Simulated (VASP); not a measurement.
# K4Ti4F15 (a cell with a defect) in VASP: further runs

One crystal, K4Ti4F15 (a cell with a defect), is run at these levels: PBE+D3(BJ); tasks: single point, molecular dynamics.

All numbers are computed with VASP 6.6.1; they aren't measurements. Logs are shortened: lines on timing, memory, paths and dates and some standing lists are left out, and cuts for length are marked.

## Step 1: Starting point

The cell holds a defect, 23 atoms: a = 7.726 Å, b = 7.726 Å, c = 8.162 Å, α = 104.83°, β = 104.83°, γ = 66.50°.

## Step 2: Single point, PBE+D3(BJ)

The input, INCAR:

```
PREC = Accurate
ENCUT = 520
EDIFF = 1E-7
ISMEAR = -1
SIGMA = 0.05
LREAL = Auto
LASPH = T
NELM = 100
ALGO = Normal
ISIF = 2
LWAVE = F
LCHARG = F
GGA = PE
IVDW = 12
NBANDS = 112
```

The input, KPOINTS:

```
regular mesh
0
Gamma
  1 1 1
```

The input, POSCAR:

```
K4Ti4F15
1.0
    6.4611080000     -4.2362550000      0.0000000000
    6.4611080000      4.2362550000      0.0000000000
   -2.4976160000      0.0000000000      7.7705540000
K Ti F
4 4 15
Direct
    0.7901886262      0.6132398825      0.3517767202
    0.2853166410      0.3266503190      0.1326803726
    0.6868886227      0.6701049305      0.8669394743
    0.3405866711      0.3160366853      0.6307272300
    0.1940694603      0.8449509582      0.0299978612
    0.8504990382      0.1706768839      0.0105011818
    0.1367186212      0.8485973915      0.5012512621
    0.7973591284      0.1521430118      0.5152657069
    0.1737708543      0.5785387448      0.4603404082
    0.5763356082      0.0743120048      0.4453865194
    0.1986884236      0.8790771160      0.2489011723
    0.7529623597      0.2238393489      0.2316694537
    0.4099991266      0.9258320970      0.0606777844
    0.8084734119      0.4551896743      0.0673697139
    0.9037214500      0.8643234440      0.3381740864
    0.0536334958      0.1376935913      0.4722443213
    0.1503979076      0.5722327594      0.9471010690
    0.5650261859      0.2126158612      0.9096391326
    0.1866645570      0.8117449641      0.7544121050
    0.8319594255      0.1752000944      0.7709617615
    0.4126498128      0.8108080917      0.5625338940
    0.7926834032      0.3934392595      0.5952342652
    0.9231676706      0.8944158603      0.9794153673
```

Potentials or basis: VASP PAW PBE potentials, release 64 (K_sv, Ti_sv, F).

The run is started by

```sh
cat potpaw_PBE.64/K_sv/POTCAR potpaw_PBE.64/Ti_sv/POTCAR potpaw_PBE.64/F/POTCAR > POTCAR
mpirun -np 1 vasp_gam > vasp.out
```

OUTCAR:

```text
PREC = Accurate
   ENCUT = 520
   EDIFF = 1E-7
   ISMEAR = -1
   LREAL = Auto
   LASPH = T
   NELM = 100
   ISIF = 2
   GGA = PE
   IVDW = 12
 IVDW          = 12

 ion  position               nearest neighbor table
   1  0.790  0.613  0.352-  14 2.34  15 2.46   9 2.79
   2  0.285  0.327  0.133-  17 2.46  13 2.80
   3  0.687  0.670  0.867-  14 2.38  22 2.70  13 2.78  23 2.83
   4  0.341  0.316  0.631-   9 2.48  10 2.52  18 2.58
   5  0.194  0.845  0.030-  11 1.73  23 1.92  13 1.94  17 2.18  19 2.19   6 2.84
   6  0.850  0.171  0.011-  20 1.93  23 1.94  12 2.02  14 2.03  18 2.07   5 2.84
   7  0.137  0.849  0.501-  15 1.93   9 1.94  21 1.98  19 2.07  16 2.12  11 2.32   8 2.74
   8  0.797  0.152  0.515-  22 1.80  10 1.94  20 2.01  16 2.05  15 2.28   7 2.74
   9  0.174  0.579  0.460-   7 1.94   4 2.48   1 2.79
  10  0.576  0.074  0.445-   8 1.94   4 2.52
  11  0.199  0.879  0.249-   5 1.73   7 2.32
  12  0.753  0.224  0.232-   6 2.02
  13  0.410  0.926  0.061-   5 1.94   3 2.78   2 2.80
  14  0.808  0.455  0.067-   6 2.03   1 2.34   3 2.38
  15  0.904  0.864  0.338-   7 1.93   8 2.28   1 2.46
  16  0.054  0.138  0.472-   8 2.05   7 2.12
  17  0.150  0.572  0.947-   5 2.18   2 2.46
  18  0.565  0.213  0.910-   6 2.07   4 2.58
  19  0.187  0.812  0.754-   7 2.07   5 2.19
  20  0.832  0.175  0.771-   6 1.93   8 2.01
  21  0.413  0.811  0.563-   7 1.98
  22  0.793  0.393  0.595-   8 1.80   3 2.70
  23  0.923  0.894  0.979-   5 1.92   6 1.94   3 2.83

  LATTYP: Found a base centered monoclinic cell.
 ALAT       =    12.9222160000
 B/A-ratio  =     0.6556545719
 C/A-ratio  =     0.6316318169
 COS(beta)  =    -0.3060022877

  Lattice vectors:

 A1 = (   6.4611080000,  -4.2362550000,   0.0000000000)
 A2 = (   6.4611080000,   4.2362550000,   0.0000000000)
 A3 = (  -2.4976160000,   0.0000000000,   7.7705540000)

Analysis of symmetry for initial positions (statically):
=====================================================================
 Subroutine PRICEL returns:
 Original cell was already a primitive cell.

 Routine SETGRP: Setting up the symmetry group for a
 base centered monoclinic supercell.

 Subroutine GETGRP returns: Found  1 space group operations
 (whereof  1 operations were pure point group operations)
 out of a pool of  4 trial point group operations.

The static configuration has the point symmetry C_1 .

Analysis of symmetry for dynamics (positions and initial velocities):
=====================================================================
 Subroutine PRICEL returns:
 Original cell was already a primitive cell.

 Routine SETGRP: Setting up the symmetry group for a
 base centered monoclinic supercell.

 Subroutine GETGRP returns: Found  1 space group operations
 (whereof  1 operations were pure point group operations)
 out of a pool of  4 trial point group operations.

The dynamic configuration has the point symmetry C_1 .

 Subroutine INISYM returns: Found  1 space group operations
 (whereof  1 operations are pure point group operations),
 and found     1 'primitive' translations

----------------------------------------------------------------------------------------

                                     Primitive cell

  volume of cell :     425.3741

  direct lattice vectors                    reciprocal lattice vectors
     6.461108000 -4.236255000  0.000000000     0.077386108 -0.118028778  0.024873488
     6.461108000  4.236255000  0.000000000     0.077386108  0.118028778  0.024873488
    -2.497616000  0.000000000  7.770554000     0.000000000  0.000000000  0.128690953

  length of vectors
     7.726045108  7.726045108  8.162082770     0.143311174  0.143311174  0.128690953

  position of ions in fractional coordinates (direct lattice)
     0.790188626  0.613239882  0.351776720
     0.285316641  0.326650319  0.132680373
     0.686888623  0.670104931  0.866939474
     0.340586671  0.316036685  0.630727230
     0.194069460  0.844950958  0.029997861
     0.850499038  0.170676884  0.010501182
[... 15 lines left out ...]
     0.792683403  0.393439259  0.595234265
     0.923167671  0.894415860  0.979415367

  ion indices of the primitive-cell ions
   primitive index   ion index
                 1           1
                 2           2
                 3           3
                 4           4
                 5           5
                 6           6
[... 15 lines left out ...]
                22          22
                23          23

----------------------------------------------------------------------------------------

 KPOINTS: regular mesh

Automatic generation of k-mesh.
 Grid dimensions read from file:
 generate k-points for:    1    1    1

 Generating k-lattice:

  Cartesian coordinates                     Fractional coordinates (reciprocal lattice)
     0.077386108 -0.118028778  0.024873488     1.000000000  0.000000000  0.000000000
     0.077386108  0.118028778  0.024873488     0.000000000  1.000000000  0.000000000
     0.000000000  0.000000000  0.128690953     0.000000000  0.000000000  1.000000000

  Length of vectors
     0.143311174  0.143311174  0.128690953

  Shift w.r.t. Gamma in fractional coordinates (k-lattice)
     0.000000000  0.000000000  0.000000000

 Subroutine IBZKPT returns following result:
 ===========================================

 Found      1 irreducible k-points:

 Following reciprocal coordinates:
            Coordinates               Weight
  0.000000  0.000000  0.000000      1.000000
   k-points           NKPTS =      1   k-points in BZ     NKDIM =      1   number of bands    NBANDS=    112
   number of dos      NEDOS =    301   number of ions     NIONS =     23
   total plane-waves  NPLWV = 230400
   dimension x,y,z NGX =    60 NGY =   60 NGZ =   64
   dimension x,y,z NGXF=   120 NGYF=  120 NGZF=  128
   ions per type =               4   4  15
   NGX,Y,Z   is equivalent  to a cutoff of  12.91, 12.91, 13.04 a.u.
   NGXF,Y,Z  is equivalent  to a cutoff of  25.82, 25.82, 26.07 a.u.
 SYSTEM =  unknown system
   PREC   = accura    normal or accurate (medium, high low for compatibility)
   ISTART =      0    job   : 0-new  1-cont  2-samecut
   ICHARG =      2    charge: 1-file 2-atom 10-const
   ISPIN  =      1    spin polarized calculation?
   LNONCOLLINEAR =      F non collinear calculations
   LSORBIT =      F    spin-orbit coupling
   LASPH  =      T    aspherical Exc in radial PAW
   ENCUT  =  520.0 eV  38.22 Ry    6.18 a.u.  14.37 14.37 15.18*2*pi/ulx,y,z
   NELM   =    100;   NELMIN=  2; NELMDL= -5     # of ELM steps
   EDIFF  = 0.1E-06   stopping-criterion for ELM
   LREAL  =      T    real-space projection
   EDIFFG = 0.1E-05   stopping-criterion for IOM
   NSW    =      0    number of steps for IOM
   IBRION =     -1    ionic relax: 0-MD 1-quasi-New 2-CG
   NFREE  =      0    steps in history (QN), initial steepest desc. (CG)
   ISIF   =      2    stress and relaxation
   ISYM   =      2    0-nonsym 1-usesym 2-fastsym
   POTIM  = 0.5000    time-step for ionic-motion
   TEBEG  =    0.0;   TEEND  =   0.0 temperature during run
   PSTRESS=    0.0 pullay stress
   NELECT =     189.0000    total number of electrons
   NUPDOWN=      -1.0000    fix difference up-down
   EMIN   =  10.00;   EMAX   =-10.00  energy-range for DOS
   EFERMI =   0.00;   METHOD = LEGACY
   ISMEAR =    -1;   SIGMA  =   0.05  broadening in eV -4-tet -1-fermi 0-gaus
   EFERMI_NEDOS =   21; number of points for ismear=-14 and -15
   IALGO  =     38    algorithm
   IMIX   =      4    mixing-type and parameters
     AMIX     =   0.40;   BMIX     =  1.00
     AMIX_MAG =   1.60;   BMIX_MAG =  1.00
  volume/ion in A,a.u.               =      18.49       124.81
  Fermi-wavevector in a.u.,A,eV,Ry     =   1.249219  2.360681 21.232529  1.560547
  Thomas-Fermi vector in A             =   2.383269
   LORBIT       =      0    0 simple, 1 ext, 2 COOP (PROOUT), +10 PAW based schemes
   GGA     = PE    functional components
   LHFCALC =     F    Hartree Fock is set to
   AEXX    =    0.0000 exact exchange contribution
   IVDW    =    12    specifies the selected vdW correction
   LEPSILON=     F    determine dielectric tensor
   LRPA    =     F    only Hartree local field effects (RPA)
 non-spin polarized calculation
  energy-cutoff  :      520.00
  volume of cell :      425.37
 maximum number of plane-waves:      5723
 NGX is ok and might be reduce to    60
   NGX = 29   NGY = 29   NGZ = 31

 number of electron     189.0000006 magnetization

 Free energy of the ion-electron system (eV)
  ---------------------------------------------------
  ext. energy  EPLUGINS =         0.00000000
  ---------------------------------------------------
  free energy    TOTEN  =      -129.98535777 eV

  energy without entropy =     -129.88236724  energy(sigma->0) =     -129.93386250

 E-fermi :   2.0190     XC(G=0):  -8.0161

 val. band max:        1.2817554988   @ k =   0.0000   0.0000   0.0000
 cond. band min:       2.0376528808   @ k =   0.0000   0.0000   0.0000
 fundamental gap:      0.7558973820
 Fermi energy:         2.0190261342

 k-point     1 :       0.0000    0.0000    0.0000
  band No.  band energies     occupation
      1     -57.0649      2.00000
      2     -57.0129      2.00000
      3     -56.8924      2.00000
      4     -56.8781      2.00000
      5     -33.7193      2.00000
      6     -33.5916      2.00000
[... 98 lines left out ...]
    105       3.0666      0.00000
    106       3.2335      0.00000
 [bands above 106 left out]

------------------------ aborting loop because EDIFF is reached ----------------------------------------

 Edisp (eV)   -2.68926

 E8    (eV) :    -1.1364

  FORCE on cell =-STRESS in cart. coord.  units (eV):
  Direction    XX          YY          ZZ          XY          YZ          ZX
  --------------------------------------------------------------------------------------
  -------------------------------------------------------------------------------------
  Total      -6.44168    -4.87481    -0.42447     0.32651     0.99382    -2.23650
  in kB     -24.26268   -18.36102    -1.59876     1.22980     3.74324    -8.42382
  external pressure =      -14.74 kB  Pullay stress =        0.00 kB

 VOLUME and BASIS-vectors are now :
 -----------------------------------------------------------------------------
  energy-cutoff  :      520.00
  volume of cell :      425.37
      direct lattice vectors                 reciprocal lattice vectors
     6.461108000 -4.236255000  0.000000000     0.077386108 -0.118028778  0.024873488
     6.461108000  4.236255000  0.000000000     0.077386108  0.118028778  0.024873488
    -2.497616000  0.000000000  7.770554000     0.000000000  0.000000000  0.128690953

 POSITION                                       TOTAL-FORCE (eV/Angst)
 -----------------------------------------------------------------------------------
      8.18910     -0.74960      2.73350        -0.640180      0.448301      0.890805
      3.62260      0.17510      1.03100         0.153181     -0.514752     -0.032036
      6.60240     -0.07110      6.73660         0.608393      0.562591     -0.487768
      2.66720     -0.10400      4.90110        -0.648201      0.147702      0.572853
      6.63830      2.75730      0.23310         1.074818     -0.658133     -3.729563
      6.57170     -2.87990      0.08160        -1.015024      2.454630      0.651196
[... 15 lines left out ...]
      6.17700     -1.69130      4.62530         1.171376      1.882075      0.226904
      9.29740     -0.12180      7.61060        -0.902430      1.110296     -0.435703
 -----------------------------------------------------------------------------------
    total drift:                               -0.007929      0.007116     -0.006958

  FREE ENERGIE OF THE ION-ELECTRON SYSTEM (eV)
  ---------------------------------------------------
  free  energy   TOTEN  =      -132.6746182299 eV

  energy  without entropy=     -132.5716276922  energy(sigma->0) =     -132.62312296
```

Run time: 96 s. Hardware: 1 thread of Intel Xeon 6975P-C (Granite Rapids), shared host; peak memory 0.47 GiB.

Results:

| Quantity | Value |
| --- | --- |
| Free energy | -132.6746 eV |
| Pressure | -1.5 GPa |
| Largest force | 3.937 eV/Å |
| Band gap on the k mesh | none (metal or under the smearing width) |
| Dispersion energy per atom | -0.117 eV |

Forces on the atoms (eV/Å):
```
K   -0.640  0.448  0.891
K    0.153 -0.515 -0.032
K    0.608  0.563 -0.488
K   -0.648  0.148  0.573
Ti   1.075 -0.658 -3.730
Ti  -1.015  2.455  0.651
Ti   1.294 -1.037  1.131
Ti  -0.514 -1.879 -1.665
F    0.029  0.155 -0.553
F    0.989 -0.017  0.444
F   -0.736 -0.643  2.767
F    0.149 -0.257  0.138
F   -0.995  0.061 -0.231
F   -0.611 -1.621 -0.431
F    0.431  0.544  0.265
F   -0.630 -0.759  0.483
F    1.120  0.107  0.316
F    0.102 -0.589  0.347
F    0.081  0.427  0.002
F   -0.054 -0.623 -0.450
F   -0.454  0.698 -0.218
F    1.171  1.882  0.227
F   -0.902  1.110 -0.436
```

Caveat: an odd number of electrons without spin polarisation forces a metal; a magnetic or distorted state may lie lower; semilocal functionals often make such compounds metallic where correlation or magnetic order opens a gap, which also shifts bond lengths.

## Step 3: Molecular dynamics, PBE+D3(BJ)

The input, INCAR:

```
PREC     = Accurate       # precision mode
ENCUT    = 520            # plane-wave cutoff, eV
EDIFF    = 1E-5           # SCF threshold, eV
ISMEAR   = -1             # smearing method
SIGMA    = 0.05           # smearing width, eV
LREAL    = Auto         
LASPH    = T              # aspherical terms in the spheres
NELM     = 100            # most SCF steps
ALGO     = Normal         # electronic algorithm
ISIF     = 2              # what is computed and relaxed
LWAVE    = F              # write WAVECAR
LCHARG   = F              # write CHGCAR
GGA      = PE             # functional
IVDW     = 12             # dispersion correction
NBANDS   = 112            # bands
IBRION   = 0              # ionic algorithm
NSW      = 40             # ionic steps
POTIM    = 3.0            # step
TEBEG    = 650.0        
TEEND    = 650.0        
ISYM     = 0            
NELMIN   = 4            
RANDOM_SEED= 763083 0 0   
MDALGO   = 2            
SMASS    = 0
```

KPOINTS is that of step 2.

The input, POSCAR:

```
K4Ti4F15
1.0
    6.4611080000     -4.2362550000      0.0000000000
    6.4611080000      4.2362550000      0.0000000000
   -2.4976160000      0.0000000000      7.7705540000
K Ti F
4 4 15
Direct
    0.6660489700      0.6515659300      0.3164098000
    0.3191290500      0.3412195400      0.1817788800
    0.6890815700      0.6256843000      0.8225253300
    0.2746221000      0.3492424400      0.6599748700
    0.1611359300      0.8271791900     -0.0079838600
    0.8655819400      0.1717999400      0.0131611500
    0.1852993100      0.8032237900      0.4990267500
    0.8089853800      0.2074986000      0.5071007700
    0.1557851800      0.5589332700      0.4188521000
    0.5324612700      0.2595558200      0.4546072000
    0.1853420500      0.8479958900      0.2447223800
    0.8382333500      0.2192068200      0.2622113700
    0.4179219500      0.8114116400      0.0341255000
    0.8878767700      0.3994149300      0.0759593200
    0.9007274800      0.8967587500      0.4553295200
    0.0972044000      0.0790042400      0.5910640500
    0.1009195500      0.5883211400      0.9390196500
    0.5893574200      0.2470241400      0.9594348100
    0.2141778300      0.7719956900      0.7370120200
    0.8231520500      0.1818620300      0.7384290000
    0.4674232200      0.7423549600      0.5532231100
    0.8719104000      0.4404878300      0.5642564800
    0.8680658200      0.8959520900      0.9339541800
```

Potentials or basis: VASP PAW PBE potentials, release 64 (K_sv, Ti_sv, F).

The run is started by

```sh
cat potpaw_PBE.64/K_sv/POTCAR potpaw_PBE.64/Ti_sv/POTCAR potpaw_PBE.64/F/POTCAR > POTCAR
mpirun -np 1 vasp_gam > vasp.out
```

It took 26 min on 1 thread of Intel Xeon 6975P-C (Granite Rapids), shared host; peak memory 0.61 GiB.

Results (log left out):

```
Dispersion energy per atom : -0.117 eV
```

The path:
| step | potential energy change (eV) | largest force (eV/Å) | pressure (GPa) | volume (Å³) | temperature (K) |
| --- | --- | --- | --- | --- | --- |
| 1 | 0.0000 | 2.6147 | -1.52 | 425.37 | 649 |
| 2 | 0.0254 | 2.4413 | -1.62 | 425.37 | 641 |
| 3 | 0.0575 | 2.0544 | -1.68 | 425.37 | 629 |
| 4 | 0.1213 | 1.6776 | -1.74 | 425.37 | 607 |
| 5 | 0.2242 | 2.5058 | -1.76 | 425.37 | 573 |
| 6 | 0.3325 | 3.6624 | -1.75 | 425.37 | 539 |
| 7 | 0.3855 | 4.3428 | -1.79 | 425.37 | 526 |
| 8 | 0.3413 | 4.2785 | -1.90 | 425.37 | 549 |
| 9 | 0.2162 | 3.6010 | -2.08 | 425.37 | 602 |
| 10 | 0.0675 | 2.6406 | -2.27 | 425.37 | 665 |
| 11 | -0.0547 | 2.4359 | -2.40 | 425.37 | 720 |
| 12 | -0.1290 | 2.1986 | -2.43 | 425.37 | 757 |
| 13 | -0.1539 | 1.8043 | -2.34 | 425.37 | 775 |
| 14 | -0.1326 | 1.6867 | -2.15 | 425.37 | 772 |
| 15 | -0.0670 | 1.7070 | -1.88 | 425.37 | 750 |
| 16 | 0.0411 | 2.1957 | -1.53 | 425.37 | 711 |
| 17 | 0.1796 | 2.6526 | -1.16 | 425.37 | 659 |
| 18 | 0.3202 | 2.9701 | -0.85 | 425.37 | 607 |
| 19 | 0.4251 | 3.2689 | -0.63 | 425.37 | 569 |
| 20 | 0.4639 | 3.5915 | -0.57 | 425.37 | 554 |
| 21 | 0.4342 | 3.5711 | -0.68 | 425.37 | 566 |
| 22 | 0.3631 | 3.2584 | -0.90 | 425.37 | 593 |
| 23 | 0.2857 | 3.5337 | -1.20 | 425.37 | 624 |
| 24 | 0.2195 | 4.0043 | -1.52 | 425.37 | 652 |
| 25 | 0.1625 | 4.1937 | -1.84 | 425.37 | 678 |
| 26 | 0.1100 | 3.9679 | -2.14 | 425.37 | 701 |
| 27 | 0.0684 | 3.4375 | -2.43 | 425.37 | 718 |
| 28 | 0.0475 | 2.7638 | -2.58 | 425.37 | 727 |
| 29 | 0.0465 | 2.1004 | -2.75 | 425.37 | 727 |
| 30 | 0.0520 | 1.7236 | -2.81 | 425.37 | 722 |
| 31 | 0.0459 | 1.9175 | -2.88 | 425.37 | 719 |
| 32 | 0.0179 | 1.9263 | -2.95 | 425.37 | 722 |
| 33 | -0.0291 | 1.7759 | -2.99 | 425.37 | 728 |
| 34 | -0.0806 | 1.5920 | -3.00 | 425.37 | 734 |
| 35 | -0.1189 | 1.5298 | -2.92 | 425.37 | 733 |
| 36 | -0.1318 | 1.6426 | -2.84 | 425.37 | 721 |
| 37 | -0.1180 | 1.8308 | -2.68 | 425.37 | 698 |
| 38 | -0.0814 | 2.0020 | -2.46 | 425.37 | 667 |
| 39 | -0.0281 | 2.1394 | -2.19 | 425.37 | 630 |
| 40 | 0.0347 | 2.3008 | -1.92 | 425.37 | 591 |
